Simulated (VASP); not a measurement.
# TaAgO3: the band gap up a ladder of functionals, part 3 of 5

Aim: the band gap of TaAgO3 at many levels of theory on one cell, with the cost of each. The start is a cell from a database of measured crystal structures.

VASP 6.6.1, plane waves and PAW; the level of theory is named at each step.

Still holding for the runs below: Spin-orbit coupling is off here; with elements this heavy it splits and shifts levels by tenths of an eV or more.

So far, least gap on mesh and path (eV): step 2 (bands, level LDA, k 3×3×3) 1.90; step 3 (bands, level PBEsol, k 3×3×3) 1.95; step 4 (bands, level r2SCAN, k 3×3×3) 2.37.

### 5. Bands with TB-mBJ, k 3×3×3

This step: TB-mBJ; plane waves and PAW (Ta_pv, Ag, O) (VASP 6.6.1).

TB-mBJ is a local potential fitted to gaps: it costs far less than a hybrid but gives no energy.

INCAR reads:

```
SYSTEM = TaAgO3
PREC = Accurate
ENCUT = 520
EDIFF = 1E-06
NELM = 150
ISMEAR = 0
SIGMA = 0.02
LREAL = .FALSE.
ALGO = Normal
METAGGA = MBJ
LASPH = .TRUE.
NBANDS = 64
LORBIT = 11
LWAVE = .FALSE.
LCHARG = .FALSE.
KPAR = 2
NCORE = 4
```

POSCAR reads:

```
TaAgO3
1.0
    2.7640500000      1.5958250116      4.5719666667
   -2.7640500000      1.5958250116      4.5719666667
    0.0000000000     -3.1916500231      4.5719666667
Ta Ag O
2 2 6
Direct
    0.0000000000      0.0000000000      0.0000000000
    0.5000000000      0.5000000000      0.5000000000
    0.2492000000      0.2492000000      0.2492000000
    0.7492000000      0.7492000000      0.7492000000
    0.8108000000      0.7009000000      0.2413000000
    0.2413000000      0.8108000000      0.7009000000
    0.7009000000      0.2413000000      0.8108000000
    0.7413000000      0.2009000000      0.3108000000
    0.2009000000      0.3108000000      0.7413000000
    0.3108000000      0.7413000000      0.2009000000
```

KPOINTS reads:

```
Automatic mesh
0
Gamma
3 3 3
0 0 0
```

KPOINTS_OPT reads:

```
Line mode
12
Line-mode
Reciprocal
  0.00000000   0.00000000   0.00000000 GAMMA
  0.50000000   0.00000000   0.00000000 L

  0.50000000   0.00000000   0.00000000 L
  0.50000000   0.24788857  -0.24788857 B1

  0.75211143   0.50000000   0.24788857 B
  0.50000000   0.50000000   0.50000000 Z

  0.50000000   0.50000000   0.50000000 Z
  0.00000000   0.00000000   0.00000000 GAMMA

  0.00000000   0.00000000   0.00000000 GAMMA
  0.37394429   0.00000000  -0.37394429 X

  0.62605571   0.37394429   0.00000000 Q
  0.50000000   0.50000000   0.00000000 F

  0.50000000   0.50000000   0.00000000 F
  0.62605571   0.62605571   0.24788857 P1

  0.62605571   0.62605571   0.24788857 P1
  0.50000000   0.50000000   0.50000000 Z

  0.50000000   0.00000000   0.00000000 L
  0.75211143   0.37394429   0.37394429 P
```

Potentials, in the order of the species: Ta_pv, Ag and O (PBE family, release 64).

Command:

```
$ mpirun -np 8 vasp_std
```

Output:

```text
[... set-up lines as in an earlier step ...]
 entering main loop
       N       E                     dE             d eps       ncg     rms          rms(c)
DAV:   1     0.289343271205E+04    0.28934E+04   -0.41042E+04   768   0.127E+03
DAV:   2     0.216756319181E+04   -0.72587E+03   -0.67526E+03   856   0.363E+02
DAV:   3     0.211209324503E+04   -0.55470E+02   -0.54521E+02   920   0.103E+02
DAV:   4     0.211146467887E+04   -0.62857E+00   -0.62757E+00   848   0.115E+01
[...]
DAV:  49     0.213427378664E+04   -0.23816E-05   -0.55972E-12   384   0.486E-06    0.190E-06
DAV:  50     0.213427378791E+04    0.12720E-05   -0.17146E-12   384   0.301E-06    0.254E-06
DAV:  51     0.213427378726E+04   -0.65238E-06    0.87637E-13   384   0.239E-06
   1 F= 0.21342738E+04 E0= 0.21342738E+04  d E =-.912585E-13
 Start KPOINTS_OPT (optional k-point list driver)
k-point batch [1-6\108]
       N       E                     dE             ncg
DAV:   1     0.248905069256E+04    0.53982E+03      768
DAV:   2    -0.186369036281E+04   -0.43527E+04      856
DAV:   3    -0.215987899059E+04   -0.29619E+03      912
DAV:   4    -0.216320506744E+04   -0.33261E+01      920
DAV:   5    -0.216324737498E+04   -0.42308E-01     1000
DAV:   6    -0.216324788087E+04   -0.50589E-03      968
DAV:   7    -0.216324790460E+04   -0.23728E-04      832
DAV:   8    -0.216324790517E+04   -0.57147E-06      688
[...]
k-point batch [103-108\108]
       N       E                     dE             ncg
DAV:   1     0.255534636740E+04   -0.95677E+04      768
DAV:   2    -0.187751854478E+04   -0.44329E+04      864
DAV:   3    -0.217670262671E+04   -0.29918E+03      904
DAV:   4    -0.218005145368E+04   -0.33488E+01      904
DAV:   5    -0.218009280974E+04   -0.41356E-01      992
DAV:   6    -0.218009355772E+04   -0.74798E-03      936
DAV:   7    -0.218009359336E+04   -0.35633E-04      888
DAV:   8    -0.218009359393E+04   -0.57210E-06      688
```

Wall time 69 s (8 MPI ranks of Intel Xeon 6975P-C (Granite Rapids), shared host); peak memory 1.5 GiB.

OUTCAR, selected parts (step 5):

```text
  Total     -142.5457766   -142.5457766   -142.3082481     -0.0000000     -0.0000000      0.0000000
  in kB    -1887.4674403  -1887.4674403  -1884.3222936     -0.0000000     -0.0000000      0.0000000
  external PRESSURE =   -1886.4190581 kB  Pullay stress =       0.0000000 kB

 POSITION                                       TOTAL-FORCE (eV/Angst)
 -----------------------------------------------------------------------------------
      0.00000      0.00000      0.00000         0.000000      0.000000      1.551438
      0.00000      0.00000      6.85795         0.000000      0.000000      1.551438
      0.00000      0.00000      3.41800         0.000000     -0.000000     -0.030881
      0.00000      0.00000     10.27595         0.000000     -0.000000     -0.030881
      0.30377      1.64226      8.01466        -0.150655     -1.205542     -0.506852
     -1.57413     -0.55806      8.01466         1.119358      0.472300     -0.506852
      1.27036     -1.08420      8.01466        -0.968703      0.733242     -0.506852
      1.49369      0.51162      5.72867         0.968703      0.733242     -0.506852
     -0.30377     -1.54939      5.72867         0.150655     -1.205542     -0.506852
     -1.18992      1.03777      5.72867        -1.119358      0.472300     -0.506852
 -----------------------------------------------------------------------------------
    total drift:                               -0.000000      0.000000      1.248513

  FREE ENERGIE OF THE ION-ELECTRON SYSTEM (eV)
  ---------------------------------------------------
  free  energy   TOTEN  =      2134.2737872581 eV

  energy  without entropy=     2134.2737872581  energy(sigma->0) =     2134.27378726

[... 2 parts as in an earlier step ...]

[... 1 further part left out ...]
[key lines of the parts left out:]
E-fermi :   5.4676
```

This functional is a potential without an energy, so its energies, forces and stress mean nothing and are not read.

The electronic bands at the labelled points (eV, zero at the valence-band top; v1 is the highest filled band, c1 the lowest empty one):

```csv
point,v4,v3,v2,v1,c1,c2,c3,c4
Γ,-0.59,-0.51,-0.38,-0.38,2.69,2.71,2.71,4.05
0.45 of the way,-0.53,-0.43,-0.24,-0.22,3.15,3.19,3.22,4.84
L,-0.24,-0.24,-0.04,-0.04,4.29,4.29,4.54,4.54
0.45 of the way,-0.29,-0.29,-0.13,-0.13,3.97,3.97,4.56,4.56
B1,-0.28,-0.28,-0.13,-0.13,3.70,3.70,4.74,4.74
jump to B,-0.28,-0.28,-0.13,-0.13,3.70,3.70,4.74,4.74
0.45 of the way,-0.29,-0.29,-0.23,-0.23,3.89,3.89,4.70,4.70
Z,-0.24,-0.24,-0.24,-0.24,4.26,4.26,4.67,4.67
0.55 of the way,-0.61,-0.43,-0.27,-0.27,3.09,3.26,3.26,4.83
Γ,-0.59,-0.51,-0.38,-0.38,2.69,2.71,2.71,4.05
0.45 of the way,-0.47,-0.38,-0.21,-0.17,3.23,3.26,3.66,5.12
X,-0.28,-0.22,-0.15,-0.10,3.21,4.35,4.48,4.80
jump to Q,-0.28,-0.22,-0.15,-0.10,3.21,4.35,4.48,4.80
0.45 of the way,-0.25,-0.16,-0.11,-0.06,2.78,4.42,4.63,4.80
F,-0.22,-0.13,-0.09,-0.03,2.57,4.42,4.65,4.80
0.45 of the way,-0.22,-0.15,-0.12,-0.04,2.72,4.43,4.63,4.82
P1,-0.27,-0.25,-0.17,-0.06,3.21,4.36,4.51,4.89
0.55 of the way,-0.35,-0.32,-0.28,-0.20,3.89,4.23,4.45,4.82
Z,-0.24,-0.24,-0.24,-0.24,4.26,4.26,4.67,4.67
jump to L,-0.24,-0.24,-0.04,-0.04,4.29,4.29,4.54,4.54
0.45 of the way,-0.33,-0.31,-0.12,0.00,3.88,4.22,4.38,4.83
P,-0.27,-0.25,-0.17,-0.06,3.21,4.36,4.51,4.89
```

Of the projections kept (Ta, Ag, O), the largest for each band there; the rest of the weight can lie on other orbitals:

```csv
point,v4,v3,v2,v1,c1,c2,c3,c4
Γ,Ag 0.91,Ag 0.73,Ag 0.64,Ag 0.64,Ta 0.95,Ta 0.94,Ta 0.94,Ag 0.65
L,Ag 0.79,Ag 0.79,Ag 0.77,Ag 0.77,Ta 0.86,Ta 0.86,Ta 0.83,Ta 0.83
B1,Ag 0.81,Ag 0.81,Ag 0.81,Ag 0.81,Ta 0.85,Ta 0.85,Ta 0.78,Ta 0.78
B,Ag 0.81,Ag 0.81,Ag 0.81,Ag 0.81,Ta 0.85,Ta 0.85,Ta 0.79,Ta 0.78
Z,Ag 0.78,Ag 0.78,Ag 0.78,Ag 0.78,Ta 0.86,Ta 0.86,Ta 0.82,Ta 0.82
Γ,Ag 0.91,Ag 0.73,Ag 0.64,Ag 0.64,Ta 0.95,Ta 0.94,Ta 0.94,Ag 0.65
```

The gap is 2.57 eV, indirect. Against LDA that is +0.67 eV; this run took 1.7 times the core time.

### 6. Bands with AM05, k 3×3×3

This step: AM05; plane waves and PAW (Ta_pv, Ag, O) (VASP 6.6.1).

AM05 is built from the electron gas and the surface model, and does well on lattice constants.

Edit INCAR of step 5 so:

```diff
@@ -4,3 +4,3 @@
 EDIFF = 1E-06
-NELM = 150
+NELM = 100
 ISMEAR = 0
@@ -9,5 +9,5 @@
 ALGO = Normal
-METAGGA = MBJ
+GGA = AM
+NBANDS = 64
 LASPH = .TRUE.
-NBANDS = 64
 LORBIT = 11
```

POSCAR is that of step 5.

KPOINTS is that of step 5.

KPOINTS_OPT is that of step 5.

Command:

```
$ mpirun -np 8 vasp_std
```

Output:

```text
[... set-up lines as in an earlier step ...]
 entering main loop
       N       E                     dE             d eps       ncg     rms          rms(c)
DAV:   1     0.690565924422E+03    0.69057E+03   -0.41416E+04   768   0.128E+03
DAV:   2    -0.411356503776E+02   -0.73170E+03   -0.68054E+03   856   0.366E+02
DAV:   3    -0.946617019352E+02   -0.53526E+02   -0.52712E+02   920   0.101E+02
DAV:   4    -0.952298577313E+02   -0.56816E+00   -0.56752E+00   848   0.110E+01
[...]
DAV:  12    -0.805585108845E+02    0.38106E-04   -0.11873E-04   864   0.613E-02    0.717E-02
DAV:  13    -0.805585057033E+02    0.51812E-05   -0.11602E-04   848   0.516E-02    0.116E-02
DAV:  14    -0.805585052695E+02    0.43382E-06   -0.40259E-06   864   0.106E-02
   1 F= -.80558505E+02 E0= -.80558505E+02  d E =-.508388E-57
 Start KPOINTS_OPT (optional k-point list driver)
k-point batch [1-6\108]
       N       E                     dE             ncg
DAV:   1     0.182816856458E+04   -0.12106E+03      768
DAV:   2    -0.239430026193E+04   -0.42225E+04      872
DAV:   3    -0.269116127454E+04   -0.29686E+03      888
DAV:   4    -0.269471036043E+04   -0.35491E+01      912
DAV:   5    -0.269475110118E+04   -0.40741E-01      872
DAV:   6    -0.269475201630E+04   -0.91512E-03      904
DAV:   7    -0.269475203785E+04   -0.21553E-04      832
DAV:   8    -0.269475203838E+04   -0.52499E-06      672
[...]
k-point batch [103-108\108]
       N       E                     dE             ncg
DAV:   1     0.190713004452E+04   -0.10216E+05      768
DAV:   2    -0.241064052608E+04   -0.43178E+04      864
DAV:   3    -0.271457589633E+04   -0.30394E+03      872
DAV:   4    -0.271817133944E+04   -0.35954E+01      896
DAV:   5    -0.271820126895E+04   -0.29930E-01      848
DAV:   6    -0.271820163026E+04   -0.36130E-03      872
DAV:   7    -0.271820164036E+04   -0.10103E-04      808
DAV:   8    -0.271820164074E+04   -0.37709E-06      672
```

Wall time 43 s (8 MPI ranks); peak memory 1.4 GiB.

Parts of OUTCAR (step 6):

```text
  Total        0.5843032      0.5843032      1.2230942      0.0000000      0.0000000      0.0000000
  in kB        7.7368364      7.7368364     16.1951517      0.0000000      0.0000000      0.0000000
  external PRESSURE =      10.5562749 kB  Pullay stress =       0.0000000 kB

 POSITION                                       TOTAL-FORCE (eV/Angst)
 -----------------------------------------------------------------------------------
      0.00000      0.00000      0.00000         0.000000      0.000000      0.287172
      0.00000      0.00000      6.85795         0.000000      0.000000      0.287172
      0.00000      0.00000      3.41800         0.000000     -0.000000     -0.020570
      0.00000      0.00000     10.27595         0.000000     -0.000000     -0.020570
      0.30377      1.64226      8.01466         0.180749     -0.723786     -0.088867
     -1.57413     -0.55806      8.01466         0.536443      0.518426     -0.088867
      1.27036     -1.08420      8.01466        -0.717191      0.205360     -0.088867
      1.49369      0.51162      5.72867         0.717191      0.205360     -0.088867
     -0.30377     -1.54939      5.72867        -0.180749     -0.723786     -0.088867
     -1.18992      1.03777      5.72867        -0.536443      0.518426     -0.088867
 -----------------------------------------------------------------------------------
    total drift:                                0.000000      0.000000     -0.001627

  FREE ENERGIE OF THE ION-ELECTRON SYSTEM (eV)
  ---------------------------------------------------
  free  energy   TOTEN  =       -80.5585052695 eV

  energy  without entropy=      -80.5585052695  energy(sigma->0) =      -80.55850527

[... 2 parts as in an earlier step ...]

[... 1 further part left out ...]
[key lines of the parts left out:]
E-fermi :   4.0571
```

The electronic bands at the labelled points (eV, zero at the valence-band top; v1 is the highest filled band, c1 the lowest empty one):

```csv
point,v4,v3,v2,v1,c1,c2,c3,c4
Γ,-0.77,-0.55,-0.17,-0.17,2.07,2.15,2.15,2.27
0.45 of the way,-0.70,-0.33,-0.23,-0.10,2.43,2.65,2.74,3.32
L,-0.26,-0.26,-0.07,-0.07,3.50,3.50,4.10,4.10
0.45 of the way,-0.39,-0.39,-0.19,-0.19,3.49,3.49,3.98,3.98
B1,-0.38,-0.38,-0.21,-0.21,3.28,3.28,4.35,4.35
jump to B,-0.38,-0.38,-0.21,-0.21,3.28,3.28,4.35,4.35
0.45 of the way,-0.35,-0.35,-0.27,-0.27,3.43,3.43,4.25,4.25
Z,-0.23,-0.23,-0.23,-0.23,3.45,3.45,4.28,4.28
0.55 of the way,-0.77,-0.41,-0.12,-0.12,2.29,2.79,2.79,3.35
Γ,-0.77,-0.55,-0.17,-0.17,2.07,2.15,2.15,2.27
0.45 of the way,-0.63,-0.28,-0.24,-0.12,2.68,2.78,2.98,3.67
X,-0.48,-0.29,-0.20,-0.11,2.70,3.95,4.11,4.30
jump to Q,-0.48,-0.29,-0.20,-0.11,2.70,3.95,4.11,4.30
0.45 of the way,-0.33,-0.22,-0.14,-0.09,2.21,4.01,4.26,4.42
F,-0.21,-0.18,-0.12,-0.09,1.96,4.02,4.29,4.47
0.45 of the way,-0.27,-0.22,-0.16,-0.09,2.15,4.03,4.26,4.47
P1,-0.48,-0.24,-0.24,-0.09,2.70,3.98,4.13,4.51
0.55 of the way,-0.42,-0.36,-0.35,-0.17,3.36,3.67,4.05,4.19
Z,-0.23,-0.23,-0.23,-0.23,3.45,3.45,4.28,4.28
jump to L,-0.26,-0.26,-0.07,-0.07,3.50,3.50,4.10,4.10
0.45 of the way,-0.44,-0.42,-0.21,0.00,3.36,3.64,3.94,4.27
P,-0.48,-0.24,-0.24,-0.09,2.70,3.98,4.13,4.51
```

Of the projections kept (Ta, Ag, O), the largest for each band there; the rest of the weight can lie on other orbitals:

```csv
point,v4,v3,v2,v1,c1,c2,c3,c4
Γ,Ag 0.54,O 0.54,O 0.70,O 0.70,Ta 0.74,Ta 0.92,Ta 0.92,Ag 0.39
L,Ag 0.58,Ag 0.58,Ag 0.60,Ag 0.60,Ta 0.76,Ta 0.76,Ta 0.78,Ta 0.78
B1,Ag 0.69,Ag 0.69,Ag 0.60,Ag 0.60,Ta 0.79,Ta 0.79,Ta 0.70,Ta 0.70
B,Ag 0.69,Ag 0.69,Ag 0.60,Ag 0.60,Ta 0.79,Ta 0.79,Ta 0.70,Ta 0.70
Z,Ag 0.56,Ag 0.56,Ag 0.56,Ag 0.56,Ta 0.76,Ta 0.76,Ta 0.78,Ta 0.78
Γ,Ag 0.54,O 0.54,O 0.70,O 0.70,Ta 0.74,Ta 0.92,Ta 0.92,Ag 0.39
```

The gap is 1.96 eV, indirect. Against LDA that is +0.06 eV; the cost is about the same.

### 7. Bands with SCAN, k 3×3×3

This step: SCAN; plane waves and PAW (Ta_pv, Ag, O) (VASP 6.6.1).

SCAN adds the kinetic-energy density; it is numerically more delicate than r2SCAN.

Edit INCAR of step 6 so:

```diff
@@ -9,5 +9,5 @@
 ALGO = Normal
-GGA = AM
+METAGGA = SCAN
+LASPH = .TRUE.
 NBANDS = 64
-LASPH = .TRUE.
 LORBIT = 11
```

POSCAR is that of step 6.

KPOINTS is that of step 6.

KPOINTS_OPT is that of step 6.

Command:

```
$ mpirun -np 8 vasp_std
```

Output:

```text
[... set-up lines as in an earlier step ...]
 entering main loop
       N       E                     dE             d eps       ncg     rms          rms(c)
DAV:   1     0.510011309331E+03    0.51001E+03   -0.42195E+04   768   0.130E+03
DAV:   2    -0.240185249507E+03   -0.75020E+03   -0.69723E+03   856   0.374E+02
DAV:   3    -0.296304687781E+03   -0.56119E+02   -0.55269E+02   912   0.105E+02
DAV:   4    -0.296887338039E+03   -0.58265E+00   -0.58186E+00   848   0.113E+01
[...]
DAV:  15    -0.255058245292E+03   -0.25167E-05   -0.22569E-06   640   0.850E-03    0.292E-03
DAV:  16    -0.255058263728E+03   -0.18436E-04   -0.34518E-07   456   0.503E-03    0.703E-04
DAV:  17    -0.255058264072E+03   -0.34434E-06   -0.37386E-08   456   0.129E-03
   1 F= -.25505826E+03 E0= -.25505826E+03  d E =-.374837E-46
 Start KPOINTS_OPT (optional k-point list driver)
k-point batch [1-6\108]
       N       E                     dE             ncg
DAV:   1     0.171650636945E+04   -0.23272E+03      768
DAV:   2    -0.265672732885E+04   -0.43732E+04      856
DAV:   3    -0.296401152733E+04   -0.30728E+03      872
DAV:   4    -0.296750115192E+04   -0.34896E+01      952
DAV:   5    -0.296752932072E+04   -0.28169E-01      824
DAV:   6    -0.296752979076E+04   -0.47004E-03      888
DAV:   7    -0.296752980611E+04   -0.15347E-04      832
DAV:   8    -0.296752980673E+04   -0.61537E-06      696
[...]
k-point batch [103-108\108]
       N       E                     dE             ncg
DAV:   1     0.179400225622E+04   -0.10329E+05      768
DAV:   2    -0.267444665481E+04   -0.44684E+04      864
DAV:   3    -0.298706831180E+04   -0.31262E+03      904
DAV:   4    -0.299040981401E+04   -0.33415E+01      880
DAV:   5    -0.299043033028E+04   -0.20516E-01      856
DAV:   6    -0.299043072562E+04   -0.39534E-03      888
DAV:   7    -0.299043073826E+04   -0.12645E-04      864
DAV:   8    -0.299043073875E+04   -0.48505E-06      696
```

It took 3 min on 8 MPI ranks; peak memory 1.5 GiB.

OUTCAR, selected parts (step 7):

```text
  Total        0.1796818      0.1796818      0.3831584      0.0000000      0.0000000      0.0000000
  in kB        2.3791907      2.3791907      5.0734514      0.0000000      0.0000000      0.0000000
  external PRESSURE =       3.2772776 kB  Pullay stress =       0.0000000 kB

 POSITION                                       TOTAL-FORCE (eV/Angst)
 -----------------------------------------------------------------------------------
      0.00000      0.00000      0.00000         0.000000      0.000000      0.063704
      0.00000      0.00000      6.85795         0.000000      0.000000      0.063704
      0.00000      0.00000      3.41800         0.000000     -0.000000     -0.001559
      0.00000      0.00000     10.27595         0.000000     -0.000000     -0.001559
      0.30377      1.64226      8.01466         0.103883     -0.689255     -0.020715
     -1.57413     -0.55806      8.01466         0.544971      0.434593     -0.020715
      1.27036     -1.08420      8.01466        -0.648854      0.254662     -0.020715
      1.49369      0.51162      5.72867         0.648854      0.254662     -0.020715
     -0.30377     -1.54939      5.72867        -0.103883     -0.689255     -0.020715
     -1.18992      1.03777      5.72867        -0.544971      0.434593     -0.020715
 -----------------------------------------------------------------------------------
    total drift:                               -0.000000      0.000000     -0.026202

  FREE ENERGIE OF THE ION-ELECTRON SYSTEM (eV)
  ---------------------------------------------------
  free  energy   TOTEN  =      -255.0582640724 eV

  energy  without entropy=     -255.0582640724  energy(sigma->0) =     -255.05826407

[... 2 parts as in an earlier step ...]

[... 1 further part left out ...]
[key lines of the parts left out:]
E-fermi :   3.7695
```

The electronic bands at the labelled points (eV, zero at the valence-band top; v1 is the highest filled band, c1 the lowest empty one):

```csv
point,v4,v3,v2,v1,c1,c2,c3,c4
Γ,-0.79,-0.54,-0.20,-0.20,2.44,2.49,2.49,2.73
0.45 of the way,-0.70,-0.35,-0.24,-0.12,2.83,3.00,3.08,3.75
L,-0.27,-0.27,-0.06,-0.06,3.92,3.92,4.46,4.46
0.45 of the way,-0.38,-0.38,-0.18,-0.18,3.84,3.84,4.37,4.37
B1,-0.37,-0.37,-0.20,-0.20,3.62,3.62,4.70,4.70
jump to B,-0.37,-0.37,-0.20,-0.20,3.62,3.62,4.70,4.70
0.45 of the way,-0.35,-0.35,-0.27,-0.27,3.78,3.78,4.62,4.62
Z,-0.24,-0.24,-0.24,-0.24,3.87,3.87,4.63,4.63
0.55 of the way,-0.78,-0.42,-0.14,-0.14,2.70,3.12,3.12,3.78
Γ,-0.79,-0.54,-0.20,-0.20,2.44,2.49,2.49,2.73
0.45 of the way,-0.62,-0.31,-0.24,-0.14,3.04,3.12,3.37,4.11
X,-0.46,-0.29,-0.20,-0.11,3.05,4.29,4.45,4.67
jump to Q,-0.46,-0.29,-0.20,-0.11,3.05,4.29,4.45,4.67
0.45 of the way,-0.33,-0.23,-0.14,-0.09,2.57,4.36,4.60,4.76
F,-0.22,-0.19,-0.12,-0.08,2.32,4.36,4.63,4.81
0.45 of the way,-0.26,-0.23,-0.16,-0.08,2.50,4.38,4.61,4.81
P1,-0.46,-0.25,-0.24,-0.09,3.05,4.32,4.47,4.86
0.55 of the way,-0.42,-0.37,-0.34,-0.18,3.73,4.05,4.39,4.58
Z,-0.24,-0.24,-0.24,-0.24,3.87,3.87,4.63,4.63
jump to L,-0.27,-0.27,-0.06,-0.06,3.92,3.92,4.46,4.46
0.45 of the way,-0.43,-0.42,-0.21,0.00,3.72,4.02,4.30,4.64
P,-0.46,-0.25,-0.24,-0.09,3.05,4.32,4.47,4.86
```

Of the projections kept (Ta, Ag, O), the largest for each band there; the rest of the weight can lie on other orbitals:

```csv
point,v4,v3,v2,v1,c1,c2,c3,c4
Γ,Ag 0.61,O 0.51,O 0.66,O 0.66,Ta 0.87,Ta 0.93,Ta 0.93,Ag 0.59
L,Ag 0.60,Ag 0.60,Ag 0.62,Ag 0.62,Ta 0.77,Ta 0.77,Ta 0.79,Ta 0.80
B1,Ag 0.70,Ag 0.70,Ag 0.63,Ag 0.63,Ta 0.81,Ta 0.81,Ta 0.73,Ta 0.73
B,Ag 0.70,Ag 0.70,Ag 0.63,Ag 0.63,Ta 0.81,Ta 0.81,Ta 0.73,Ta 0.73
Z,Ag 0.59,Ag 0.59,Ag 0.59,Ag 0.59,Ta 0.77,Ta 0.77,Ta 0.79,Ta 0.79
Γ,Ag 0.61,O 0.51,O 0.66,O 0.66,Ta 0.87,Ta 0.93,Ta 0.93,Ag 0.59
```

The gap is 2.32 eV, indirect. Against LDA that is +0.42 eV; this run took 4.3 times the core time.

(Continued in part 4 of 5.)

[Lines on the potential files, build, host, timing and source positions are cut from VASP's logs without a mark.]

[Logs are printed without paths, hosts, clocks, repeated set-up lines and the standing remarks that a program may print on its own settings, such as how far it seeks lower states.]

[Hosts, paths, dates, database ids (printed as entryN), source tags and the programs' standing remarks are cut or masked in the printed files.]

[A measured line is paired with the nearest computed mode of its activity, which favours agreement.]

[In band tables of VASP the shares of atoms and orbitals are scaled to a sum of 1 inside the atoms' spheres.]
